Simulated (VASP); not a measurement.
# GdBRh3 (Pm-3m) in VASP: further runs

The runs below take GdBRh3 through single point, with PBEsol.

Program: VASP 6.6.1. These are calculated values, not measurements. Logs are shortened: lines on timing, memory, paths and dates and some standing lists are left out, and cuts for length are marked.

### Step 1. The cell of the first run

The structure is cubic, space group Pm-3m (No. 221). The conventional cell has a = 4.163 Å, b = 4.163 Å, c = 4.163 Å, α = 90.00°, β = 90.00°, γ = 90.00°. Within 3.9 Å of Gd (site symmetry m-3m) lie 12 Rh at 2.94 Å and 8 B at 3.60 Å. Within 2.8 Å of B (site symmetry m-3m) lie 6 Rh at 2.08 Å. Within 2.8 Å of Rh (site symmetry 4/mmm) lie 2 B at 2.08 Å.

### Step 2. Single point, PBEsol, collinear spin, ferromagnetic start

Input file INCAR:

```
SYSTEM = GdBRh3
PREC     = Accurate       ! precision mode
ENCUT    = 520            ! plane-wave cutoff, eV
EDIFF    = 1E-6           ! SCF threshold, eV
ISMEAR   = 0              ! smearing method
SIGMA    = 0.1            ! smearing width, eV
LREAL    = .FALSE.        ! projectors in reciprocal space
LASPH    = .TRUE.         ! aspherical terms in the spheres
NELM     = 150            ! most SCF steps
ALGO     = Normal         ! electronic algorithm
ISIF     = 2              ! what is computed and relaxed
LWAVE    = .FALSE.        ! write WAVECAR
LCHARG   = .TRUE.         ! write CHGCAR
ISPIN    = 2              ! spin polarisation
MAGMOM   = 7 0 0 0 0      ! initial moments
LORBIT   = 11             ! projections on sites
LMAXMIX  = 6              ! l up to which the mixer works
GGA      = PS             ! functional
LELF     = .TRUE.         ! ELF
LVHAR    = .TRUE.       
NBANDS   = 45             ! bands
```

Input file KPOINTS:

```
Automatic mesh
0
G
  7 7 7
  0 0 0
```

Input file POSCAR:

```
GdBRh3
1.0
    4.1625743999      0.0000000000      0.0000000000
    0.0000000000      4.1625743917      0.0000000000
    0.0000000000      0.0000000000      4.1625743999
Gd B Rh
1 1 3
Direct
    0.0000000000      0.0000000000      0.0000000000
    0.5000000000      0.5000000000      0.5000000000
    0.0000000000      0.5000000000      0.5000000000
    0.5000000000      0.0000000000      0.5000000000
    0.5000000000      0.5000000000      0.0000000000
```

Potentials or basis: VASP PAW PBE potentials, release 64 (Gd, B, Rh_pv).

The run is started by

```console
$ cat potpaw_PBE.64/Gd/POTCAR potpaw_PBE.64/B/POTCAR potpaw_PBE.64/Rh_pv/POTCAR > POTCAR
$ mpirun -np 1 vasp_std > vasp.out
```

OUTCAR:

```text
SYSTEM = GdBRh3
   PREC = Accurate
   ENCUT = 520
   EDIFF = 1E-6
   ISMEAR = 0
   LREAL = .FALSE.
   LASPH = .TRUE.
   NELM = 150
   ISIF = 2
   ISPIN = 2
   LORBIT = 11
   GGA = PS

 ion  position               nearest neighbor table
   1  0.000  0.000  0.000-   3 2.94   5 2.94   3 2.94   3 2.94   5 2.94   3 2.94   5 2.94   5 2.94
                             4 2.94   4 2.94   4 2.94   4 2.94
   2  0.500  0.500  0.500-   4 2.08   4 2.08   5 2.08   5 2.08   3 2.08   3 2.08
   3  0.000  0.500  0.500-   2 2.08   2 2.08   4 2.94   1 2.94   1 2.94   4 2.94   1 2.94   1 2.94
                             4 2.94   4 2.94   5 2.94   5 2.94   5 2.94   5 2.94
   4  0.500  0.000  0.500-   2 2.08   2 2.08   5 2.94   5 2.94   3 2.94   3 2.94   5 2.94   5 2.94
                             3 2.94   3 2.94   1 2.94   1 2.94   1 2.94   1 2.94
   5  0.500  0.500  0.000-   2 2.08   2 2.08   4 2.94   1 2.94   4 2.94   1 2.94   4 2.94   4 2.94
                             1 2.94   1 2.94   3 2.94   3 2.94   3 2.94   3 2.94

  LATTYP: Found a simple cubic cell.
 ALAT       =     4.1625743999

  Lattice vectors:

 A1 = (   4.1625743999,   0.0000000000,   0.0000000000)
 A2 = (   0.0000000000,   4.1625743917,   0.0000000000)
 A3 = (   0.0000000000,   0.0000000000,   4.1625743999)

Analysis of symmetry for initial positions (statically):
=====================================================================
 Subroutine PRICEL returns:
 Original cell was already a primitive cell.

 Routine SETGRP: Setting up the symmetry group for a
 simple cubic supercell.

 Subroutine GETGRP returns: Found 48 space group operations
 (whereof 48 operations were pure point group operations)
 out of a pool of 48 trial point group operations.

The static configuration has the point symmetry O_h .

Analysis of symmetry for dynamics (positions and initial velocities):
=====================================================================
 Subroutine PRICEL returns:
 Original cell was already a primitive cell.

 Routine SETGRP: Setting up the symmetry group for a
 simple cubic supercell.

 Subroutine GETGRP returns: Found 48 space group operations
 (whereof 48 operations were pure point group operations)
 out of a pool of 48 trial point group operations.

The dynamic configuration has the point symmetry O_h .

Analysis of structural, dynamic, and magnetic symmetry:
=====================================================================
 Subroutine PRICEL returns:
 Original cell was already a primitive cell.

[... 142 lines left out ...]
  volume of cell :       72.13
 maximum number of plane-waves:      1959
 NGX is ok and might be reduce to    32
   NGX = 15   NGY = 15   NGZ = 15

 number of electron      66.0000027 magnetization       6.8971899

 Free energy of the ion-electron system (eV)
  ---------------------------------------------------
  ext. energy  EPLUGINS =         0.00000000
  ---------------------------------------------------
  free energy    TOTEN  =       -47.26914230 eV

  energy without entropy =      -47.24687012  energy(sigma->0) =      -47.25800621

 E-fermi :   8.3273     XC(G=0): -13.1432

 val. band max:        8.3117766927   @ k =   0.2857   0.2857   0.1429
 cond. band min:       8.3354498031   @ k =   0.4286   0.2857   0.2857
 fundamental gap:      0.0236731104
 Fermi energy:         8.3272603135

 spin component 1

 k-point     1 :       0.0000    0.0000    0.0000
  band No.  band energies     occupation
      1     -38.0176      1.00000
      2     -38.0176      1.00000
      3     -38.0176      1.00000
      4     -37.5259      1.00000
      5     -37.5259      1.00000
      6     -37.5259      1.00000
[... 949 lines left out ...]
     44      14.3269      0.00000
     45      16.2609      0.00000
 Fermi energy:         8.3272603135

 spin component 2

 k-point     1 :       0.0000    0.0000    0.0000
  band No.  band energies     occupation
      1     -38.0560      1.00000
      2     -38.0560      1.00000
      3     -38.0560      1.00000
      4     -37.5627      1.00000
      5     -37.5627      1.00000
      6     -37.5627      1.00000
[... 949 lines left out ...]
     44      15.2410      0.00000
     45      16.8125      0.00000

------------------------ aborting loop because EDIFF is reached ----------------------------------------

  FORCE on cell =-STRESS in cart. coord.  units (eV):
  Direction    XX          YY          ZZ          XY          YZ          ZX
  --------------------------------------------------------------------------------------
  -------------------------------------------------------------------------------------
  Total        0.0299067      0.0299067      0.0299067      0.0000000      0.0000000     -0.0000000
  in kB        0.6643447      0.6643447      0.6643447      0.0000000      0.0000000     -0.0000000
  external PRESSURE =       0.6643447 kB  Pullay stress =       0.0000000 kB

 VOLUME and BASIS-vectors are now :
 -----------------------------------------------------------------------------
  energy-cutoff  :      520.00
  volume of cell :       72.13
      direct lattice vectors                 reciprocal lattice vectors
     4.162574400  0.000000000  0.000000000     0.240235946  0.000000000  0.000000000
     0.000000000  4.162574392  0.000000000     0.000000000  0.240235947  0.000000000
     0.000000000  0.000000000  4.162574400     0.000000000  0.000000000  0.240235946

 POSITION                                       TOTAL-FORCE (eV/Angst)
 -----------------------------------------------------------------------------------
      0.00000      0.00000      0.00000         0.000000      0.000000      0.000000
      2.08129      2.08129      2.08129         0.000000      0.000000      0.000000
      0.00000      2.08129      2.08129         0.000000      0.000000      0.000000
      2.08129      0.00000      2.08129         0.000000      0.000000      0.000000
      2.08129      2.08129      0.00000         0.000000      0.000000      0.000000
 -----------------------------------------------------------------------------------
    total drift:                                0.000000     -0.000000     -0.000000

  FREE ENERGIE OF THE ION-ELECTRON SYSTEM (eV)
  ---------------------------------------------------
  free  energy   TOTEN  =       -47.2691422954 eV

  energy  without entropy=      -47.2468701221  energy(sigma->0) =      -47.25800621

 total charge

# of ion       s       p       d       f       tot
--------------------------------------------------
    1        2.062   5.602   0.574   7.015  15.253
    2        0.751   1.159   0.000   0.000   1.909
    3        0.384   6.281   7.269   0.000  13.934
    4        0.384   6.281   7.269   0.000  13.934
    5        0.384   6.281   7.269   0.000  13.934
--------------------------------------------------
tot          3.963  25.604  22.381   7.015  58.963

 magnetization (x)

# of ion       s       p       d       f       tot
--------------------------------------------------
    1        0.002  -0.066   0.062   6.804   6.802
    2        0.000   0.002   0.000   0.000   0.002
    3       -0.001   0.002  -0.048   0.000  -0.047
    4       -0.001   0.002  -0.048   0.000  -0.047
    5       -0.001   0.002  -0.048   0.000  -0.047
--------------------------------------------------
tot         -0.000  -0.057  -0.083   6.804   6.664
```

OSZICAR:

```text
N       E                     dE             d eps       ncg     rms          rms(c)
DAV:   1     0.649225186292E+03    0.64923E+03   -0.33485E+04  5820   0.672E+03
DAV:   2     0.144455646115E+02   -0.63478E+03   -0.59131E+03  5587   0.105E+03
DAV:   3    -0.435555798749E+02   -0.58001E+02   -0.55523E+02  5590   0.184E+02
DAV:   4    -0.478756399075E+02   -0.43201E+01   -0.42871E+01  7029   0.342E+01
DAV:   5    -0.481392382192E+02   -0.26360E+00   -0.26325E+00  6300   0.100E+01    0.584E+01
DAV:   6    -0.485496574118E+02   -0.41042E+00   -0.28847E+01  4836   0.114E+02    0.101E+02
DAV:   7    -0.476631856906E+02    0.88647E+00   -0.20811E+00  5966   0.119E+01    0.432E+01
DAV:   8    -0.473055449978E+02    0.35764E+00   -0.15581E+00  4971   0.999E+00    0.195E+01
DAV:   9    -0.472699711863E+02    0.35574E-01   -0.31513E-01  5568   0.143E+01    0.125E+01
DAV:  10    -0.472719322663E+02   -0.19611E-02   -0.37410E-02  6094   0.639E+00    0.769E+00
DAV:  11    -0.472687519047E+02    0.31804E-02   -0.13373E-02  5638   0.472E+00    0.450E+00
DAV:  12    -0.472693200480E+02   -0.56814E-03   -0.72181E-03  5920   0.264E+00    0.309E+00
DAV:  13    -0.472692027600E+02    0.11729E-03   -0.13282E-03  6180   0.741E-01    0.142E+00
DAV:  14    -0.472691404408E+02    0.62319E-04   -0.23171E-04  6272   0.276E-01    0.957E-01
DAV:  15    -0.472691398748E+02    0.56597E-06   -0.67002E-05  5786   0.221E-01    0.429E-01
DAV:  16    -0.472691419804E+02   -0.21055E-05   -0.10479E-04  6288   0.133E-01    0.805E-02
DAV:  17    -0.472691422954E+02   -0.31503E-06   -0.63300E-06  3954   0.317E-02
   1 F= -.47269142E+02 E0= -.47258006E+02  d E =-.222722E-01  mag=     6.8989
```

Wall time 4.1 min (1 thread of AMD EPYC 7R43 (Zen 3), shared host); peak memory 0.24 GiB.

What came out:

* Free energy: -47.2691 eV
* Pressure: 0.1 GPa
* Net moment: 6.90 μB per cell
* Site moments: Gd +6.80; B +0.00; Rh -0.05 μB
* Valence electrons inside the program's atomic spheres: Gd 15.25; B 1.91; Rh 13.93

Caveat: the PAW data sets were made with another functional, which shifts forces and pressure a little; spin-orbit coupling is left out, which moves the levels of the heavy elements; a cell with one magnetic atom can't hold antiferromagnetic order, which such compounds often take; semilocal functionals describe open f shells poorly, which spoils levels, moments and volumes. The state reached can hang on the start; a lower one may exist.

### Step 3. Single point, PBEsol, collinear spin, ferromagnetic start

This run uses another cell than the first one, of 14.64 Å³/atom.

Input file INCAR:

```
SYSTEM = GdBRh3
ALGO = Normal
EDIFF = 1E-6
ENCUT = 520
GGA = PS
ISIF = 2
ISMEAR = 0
ISPIN = 2
LASPH = .True.
LCHARG = .False.
LMAXMIX = 6
LORBIT = 11
LREAL = .False.
LWAVE = .False.
MAGMOM = 7 0 0 0 0
NBANDS = 45
NELM = 150
PREC = Accurate
SIGMA = 0.1
```

Input file KPOINTS:

```
k-points
0
Gamma
  7 7 7
  0 0 0
```

Edit POSCAR of step 2 so:

```diff
@@ -2,5 +2,5 @@
 1.0
-    4.1625743999      0.0000000000      0.0000000000
-    0.0000000000      4.1625743917      0.0000000000
-    0.0000000000      0.0000000000      4.1625743999
+    4.1830000000      0.0000000000      0.0000000000
+    0.0000000000      4.1830000000      0.0000000000
+    0.0000000000      0.0000000000      4.1830000000
 Gd B Rh
```

Potentials or basis: VASP PAW PBE potentials, release 64 (Gd, B, Rh_pv).

The run is started by

```console
$ cat potpaw_PBE.64/Gd/POTCAR potpaw_PBE.64/B/POTCAR potpaw_PBE.64/Rh_pv/POTCAR > POTCAR
$ mpirun -np 1 vasp_std > vasp.out
```

Wall time 4.3 min (1 thread of AMD EPYC 7R43 (Zen 3), shared host); peak memory 0.24 GiB.

Results (log left out):

| Quantity | Value |
| --- | --- |
| Free energy | -47.2608 eV |
| Pressure | -2.8 GPa |
| Net moment | 6.89 μB per cell |
| Site moments | Gd +6.80; B +0.00; Rh -0.05 μB |
| Valence electrons inside the program's atomic spheres | Gd 15.24; B 1.89; Rh 13.91 |

Levels at points of the mesh, in eV from the Fermi level:
Spin up:
```csv
k point,band 32,band 33,band 34,band 35,band 36,band 37,band 38,band 39,band 40,band 41
"(0.00, 0.00, 0.00)",-1.24,-0.61,-0.61,-0.61,0.30,0.31,0.31,0.31,3.72,3.72
```
Spin down:
```
           k point  band 27  band 28  band 29  band 30  band 31  band 32
(0.00, 0.00, 0.00)    -0.66    -0.66     0.25     0.26     0.26     0.26
```

Caveat: the PAW data sets were made with another functional, which shifts forces and pressure a little; spin-orbit coupling is left out, which moves the levels of the heavy elements; a cell with one magnetic atom can't hold antiferromagnetic order, which such compounds often take; semilocal functionals describe open f shells poorly, which spoils levels, moments and volumes.
